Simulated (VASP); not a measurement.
Here is a VASP 6.6.1 calculation.

The input INCAR:

```
SYSTEM = LiZn
PREC = Accurate ; ENCUT = 520
EDIFF = 1E-6 ; ISMEAR = 0
SIGMA = 0.02 ; LREAL = .False.
LASPH = .True. ; NELM = 60
ALGO = Normal ; ISIF = 2
LWAVE = .False. ; LCHARG = .True.
GGA = PE ; LELF = .True.
LVHAR = .True. ; NBANDS = 23
```

Contents of KPOINTS:

```
Automatic mesh
0
Gamma
  7 7 7
  0 0 0
```

File POSCAR:

```
LiZn
1.0
    0.0000000000      3.1170000000      3.1170000000
    3.1170000000      0.0000000000      3.1170000000
    3.1170000000      3.1170000000      0.0000000000
Zn Li
2 2
Cartesian
    1.5585000000      1.5585000000      1.5585000000
    0.0000000000      0.0000000000      0.0000000000
    4.6755000000      4.6755000000      4.6755000000
    3.1170000000      3.1170000000      3.1170000000
```

Potentials or basis: VASP PAW PBE potentials, release 64 (Zn, Li_sv).

Launch:

```sh
$ cat potpaw_PBE.64/Zn/POTCAR potpaw_PBE.64/Li_sv/POTCAR > POTCAR
$ mpirun -np 1 vasp_std > vasp.out
```

**Question.** Predict the band gap on the k mesh.

**Answer.** None (metal or under the smearing width).

The PBE single point behind this (4 atoms in its input) took 26 s (wall time) on one MPI rank of AMD EPYC 9R14 (Zen 4). The host was shared, so the time is rough.
